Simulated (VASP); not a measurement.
# LiCuOF (P4/mmm) in VASP: notebook

The runs below take LiCuOF through single point, with PBEsol, BLYP, r2SCAN.

All numbers are computed with VASP 6.6.1; they aren't measurements. Logs are shortened: lines on timing, memory, paths and dates and some standing lists are left out, and cuts for length are marked.

### 1 The cell of the first run

It takes space group P4/mmm (No. 123, tetragonal). Conventional cell: a = 2.794 Å, b = 2.794 Å, c = 4.988 Å, α = 90.00°, β = 90.00°, γ = 90.00°. Li (site symmetry 4/mmm) has 4 F at 1.98 Å and 2 O at 2.49 Å within 2.6 Å. Cu (site symmetry 4/mmm) has 4 O at 1.98 Å and 2 F at 2.49 Å within 2.6 Å. Within 2.6 Å of O (site symmetry 4/mmm) lie 4 Cu at 1.98 Å and 2 Li at 2.49 Å. Within 2.6 Å of F (site symmetry 4/mmm) lie 4 Li at 1.98 Å and 2 Cu at 2.49 Å.

### 2 Single point, PBEsol

Input file INCAR:

```
ALGO = Normal ; EDIFF = 1E-7
ENCUT = 520 ; GGA = PS
ISIF = 2 ; ISMEAR = -1
LASPH = T ; LCHARG = F
LREAL = F ; LWAVE = F
NBANDS = 22 ; NELM = 60
PREC = Accurate ; SIGMA = 0.1
```

Input file KPOINTS:

```
k-points
0
Gamma
  8 8 4
```

Input file POSCAR:

```
LiCuOF
1.0
    2.7944980000      0.0000000000      0.0000000000
    0.0000000000      2.7944980000      0.0000000000
    0.0000000000      0.0000000000      4.9883930000
Li Cu O F
1 1 1 1
Direct
    0.5000000000      0.5000000000      0.5000000000
    0.0000000000      0.0000000000      0.0000000000
    0.5000000000      0.5000000000      0.0000000000
    0.0000000000      0.0000000000      0.5000000000
```

Potentials or basis: VASP PAW PBE potentials, release 64 (Li_sv, Cu, O, F).

Command:

```bash
$ cat potpaw_PBE.64/Li_sv/POTCAR potpaw_PBE.64/Cu/POTCAR potpaw_PBE.64/O/POTCAR potpaw_PBE.64/F/POTCAR > POTCAR
$ mpirun -np 1 vasp_std > vasp.out
```

OUTCAR:

```text
EDIFF = 1E-7
   ENCUT = 520
   GGA = PS
   ISIF = 2
   ISMEAR = -1
   LASPH = T
   LREAL = F
   NELM = 60
   PREC = Accurate

 ion  position               nearest neighbor table
   1  0.500  0.500  0.500-   4 1.98   4 1.98   4 1.98   4 1.98
   2  0.000  0.000  0.000-   3 1.98   3 1.98   3 1.98   3 1.98
   3  0.500  0.500  0.000-   2 1.98   2 1.98   2 1.98   2 1.98
   4  0.000  0.000  0.500-   1 1.98   1 1.98   1 1.98   1 1.98

  LATTYP: Found a simple tetragonal cell.
 ALAT       =     2.7944980000
 C/A-ratio  =     1.7850766041

  Lattice vectors:

 A1 = (   2.7944980000,   0.0000000000,   0.0000000000)
 A2 = (   0.0000000000,   2.7944980000,   0.0000000000)
 A3 = (   0.0000000000,   0.0000000000,   4.9883930000)

Analysis of symmetry for initial positions (statically):
=====================================================================
 Subroutine PRICEL returns:
 Original cell was already a primitive cell.

 Routine SETGRP: Setting up the symmetry group for a
 simple tetragonal supercell.

 Subroutine GETGRP returns: Found 16 space group operations
 (whereof 16 operations were pure point group operations)
 out of a pool of 16 trial point group operations.

The static configuration has the point symmetry D_4h.

Analysis of symmetry for dynamics (positions and initial velocities):
=====================================================================
 Subroutine PRICEL returns:
 Original cell was already a primitive cell.

 Routine SETGRP: Setting up the symmetry group for a
 simple tetragonal supercell.

 Subroutine GETGRP returns: Found 16 space group operations
 (whereof 16 operations were pure point group operations)
 out of a pool of 16 trial point group operations.

The dynamic configuration has the point symmetry D_4h.

 Subroutine INISYM returns: Found 16 space group operations
 (whereof 16 operations are pure point group operations),
 and found     1 'primitive' translations

----------------------------------------------------------------------------------------

[... 83 lines left out ...]
   ions per type =               1   1   1   1
   NGX,Y,Z   is equivalent  to a cutoff of  14.28, 14.28, 13.33 a.u.
   NGXF,Y,Z  is equivalent  to a cutoff of  28.56, 28.56, 26.66 a.u.
 SYSTEM =  unknown system
   PREC   = accura    normal or accurate (medium, high low for compatibility)
   ISTART =      0    job   : 0-new  1-cont  2-samecut
   ICHARG =      2    charge: 1-file 2-atom 10-const
   ISPIN  =      1    spin polarized calculation?
   LNONCOLLINEAR =      F non collinear calculations
   LSORBIT =      F    spin-orbit coupling
   LASPH  =      T    aspherical Exc in radial PAW
   ENCUT  =  520.0 eV  38.22 Ry    6.18 a.u.   5.20  5.20  9.28*2*pi/ulx,y,z
   NELM   =     60;   NELMIN=  2; NELMDL= -5     # of ELM steps
   EDIFF  = 0.1E-06   stopping-criterion for ELM
   LREAL  =      F    real-space projection
   EDIFFG = 0.1E-05   stopping-criterion for IOM
   NSW    =      0    number of steps for IOM
   IBRION =     -1    ionic relax: 0-MD 1-quasi-New 2-CG
   NFREE  =      0    steps in history (QN), initial steepest desc. (CG)
   ISIF   =      2    stress and relaxation
   ISYM   =      2    0-nonsym 1-usesym 2-fastsym
   POTIM  = 0.5000    time-step for ionic-motion
   TEBEG  =    0.0;   TEEND  =   0.0 temperature during run
   PSTRESS=    0.0 pullay stress
   NELECT =      27.0000    total number of electrons
   NUPDOWN=      -1.0000    fix difference up-down
   EMIN   =  10.00;   EMAX   =-10.00  energy-range for DOS
   EFERMI =   0.00;   METHOD = LEGACY
   ISMEAR =    -1;   SIGMA  =   0.10  broadening in eV -4-tet -1-fermi 0-gaus
   EFERMI_NEDOS =   21; number of points for ismear=-14 and -15
   IALGO  =     38    algorithm
   IMIX   =      4    mixing-type and parameters
     AMIX     =   0.40;   BMIX     =  1.00
     AMIX_MAG =   1.60;   BMIX_MAG =  1.00
  volume/ion in A,a.u.               =       9.74        65.72
  Fermi-wavevector in a.u.,A,eV,Ry     =   1.448794  2.737824 28.558687  2.099004
  Thomas-Fermi vector in A             =   2.566594
   LORBIT       =      0    0 simple, 1 ext, 2 COOP (PROOUT), +10 PAW based schemes
   GGA     = PS    functional components
   LHFCALC =     F    Hartree Fock is set to
   AEXX    =    0.0000 exact exchange contribution
   IVDW    =     0    specifies the selected vdW correction
   LEPSILON=     F    determine dielectric tensor
   LRPA    =     F    only Hartree local field effects (RPA)
 non-spin polarized calculation
  energy-cutoff  :      520.00
  volume of cell :       38.96
 maximum number of plane-waves:      1082
 NGX is ok and might be reduce to    24
   NGX = 11   NGY = 11   NGZ = 19

 number of electron      27.0000032 magnetization

 Free energy of the ion-electron system (eV)
  ---------------------------------------------------
  ext. energy  EPLUGINS =         0.00000000
  ---------------------------------------------------
  free energy    TOTEN  =       -20.09237771 eV

  energy without entropy =      -20.03692393  energy(sigma->0) =      -20.06465082

 E-fermi :   3.0573     XC(G=0): -10.9129

 val. band max:        3.0485445535   @ k =   0.2500   0.2500   0.5000
 cond. band min:       3.0658324902   @ k =   0.3750   0.2500   0.5000
 fundamental gap:      0.0172879367
 Fermi energy:         3.0573171616

 k-point     1 :       0.0000    0.0000    0.0000
  band No.  band energies     occupation
      1     -40.2231      2.00000
      2     -19.3481      2.00000
      3     -15.5990      2.00000
      4      -2.5268      2.00000
      5      -0.3410      2.00000
      6      -0.3410      2.00000
[... 589 lines left out ...]
     21      19.0276      0.00000
     22      19.2640      0.00000

 [... further k-points ...]
[... 5 lines left out ...]
  --------------------------------------------------------------------------------------
  -------------------------------------------------------------------------------------
  Total       -1.3442461     -1.3442461     -0.5298244      0.0000000      0.0000000      0.0000000
  in kB      -55.2867564    -55.2867564    -21.7908566      0.0000000      0.0000000      0.0000000
  external PRESSURE =     -44.1214565 kB  Pullay stress =       0.0000000 kB

 VOLUME and BASIS-vectors are now :
 -----------------------------------------------------------------------------
  energy-cutoff  :      520.00
  volume of cell :       38.96
      direct lattice vectors                 reciprocal lattice vectors
     2.794498000  0.000000000  0.000000000     0.357846025  0.000000000  0.000000000
     0.000000000  2.794498000  0.000000000     0.000000000  0.357846025  0.000000000
     0.000000000  0.000000000  4.988393000     0.000000000  0.000000000  0.200465360

 POSITION                                       TOTAL-FORCE (eV/Angst)
 -----------------------------------------------------------------------------------
      1.39725      1.39725      2.49420         0.000000      0.000000      0.000000
      0.00000      0.00000      0.00000         0.000000      0.000000      0.000000
      1.39725      1.39725      0.00000         0.000000      0.000000      0.000000
      0.00000      0.00000      2.49420         0.000000      0.000000      0.000000
 -----------------------------------------------------------------------------------
    total drift:                                0.000000     -0.000000     -0.000000

  FREE ENERGIE OF THE ION-ELECTRON SYSTEM (eV)
  ---------------------------------------------------
  free  energy   TOTEN  =       -20.0923777082 eV

  energy  without entropy=      -20.0369239288  energy(sigma->0) =      -20.06465082
```

Wall time 53 s (1 thread of Intel Xeon 8259CL, shared host); peak memory 0.19 GiB.

Results:

- Free energy: -20.0924 eV
- Band gap on the k mesh: zero (an odd number of electrons rules out a gap without spin polarisation)

Caveat: the cutoff is under 1.25 times the usual one of these potentials, so pressure, stress and relaxed cells hold a basis-set (Pulay) error; the PAW data sets were made with another functional, which shifts forces and pressure a little; an odd number of electrons without spin polarisation forces a metal; a magnetic or distorted state may lie lower; semilocal functionals often make such compounds metallic where correlation or magnetic order opens a gap, which also shifts bond lengths.

### 3 Single point, BLYP

Input file INCAR:

```
SYSTEM = LiCuOF
PREC     = Accurate       ! precision mode
ENCUT    = 520            ! plane-wave cutoff, eV
EDIFF    = 1E-6           ! SCF threshold, eV
ISMEAR   = -1             ! smearing method
SIGMA    = 0.1            ! smearing width, eV
LREAL    = .False.        ! projectors in reciprocal space
LASPH    = .True.         ! aspherical terms in the spheres
NELM     = 100            ! most SCF steps
ALGO     = Normal         ! electronic algorithm
ISIF     = 2              ! what is computed and relaxed
LWAVE    = .False.        ! write WAVECAR
LCHARG   = .True.         ! write CHGCAR
GGA      = B5             ! functional
ALDAX    = 1.0          
AGGAX    = 1.0          
AGGAC    = 1.0          
ALDAC    = 0.0          
LELF     = .True.         ! ELF
LVHAR    = .True.       
NBANDS   = 22             ! bands
```

Input file KPOINTS:

```
regular mesh
0
Gamma
  8 8 4
  0 0 0
```

POSCAR is that of step 2.

Potentials or basis: VASP PAW PBE potentials, release 64 (Li_sv, Cu, O, F).

Command:

```bash
$ cat potpaw_PBE.64/Li_sv/POTCAR potpaw_PBE.64/Cu/POTCAR potpaw_PBE.64/O/POTCAR potpaw_PBE.64/F/POTCAR > POTCAR
$ mpirun -np 1 vasp_std > vasp.out
```

Run time: 84 s. Hardware: 1 thread of Intel Xeon 8259CL, shared host; peak memory 0.18 GiB.

The run converged. Its results:

```yaml
Free_energy: -18.1840 eV
Band_gap_on_the_k_mesh: zero (an odd number of electrons rules out a gap without spin polarisation)
```

Levels at points of the mesh, in eV from the Fermi level:
```csv
k point,band 11,band 12,band 13,band 14,band 15,band 16,band 17,band 18
"(0.00, 0.00, 0.00)",-2.12,-1.72,-1.68,-1.68,3.06,8.65,9.87,14.83
"(0.50, 0.00, 0.00)",-1.61,-1.16,-0.25,1.76,7.98,8.55,8.59,10.24
"(0.50, 0.50, 0.00)",-2.13,-1.61,-1.52,-1.23,6.38,11.90,11.90,12.34
"(0.00, 0.00, 0.50)",-2.12,-1.63,-1.63,-1.07,4.33,6.67,11.30,14.02
"(0.50, 0.00, 0.50)",-1.57,-0.45,-0.21,1.76,6.11,7.13,9.81,12.16
"(0.50, 0.50, 0.50)",-2.06,-1.61,-1.23,-1.08,7.18,11.63,11.88,11.88
```

Caveat: the cutoff is under 1.25 times the usual one of these potentials, so pressure, stress and relaxed cells hold a basis-set (Pulay) error; the PAW data sets were made with another functional, which shifts forces and pressure a little; an odd number of electrons without spin polarisation forces a metal; a magnetic or distorted state may lie lower; semilocal functionals often make such compounds metallic where correlation or magnetic order opens a gap, which also shifts bond lengths. With open d or f shells a metallic result of BLYP can be an artefact of self-interaction; +U or a hybrid may open a gap.

(Continued in part 2 of 2.)
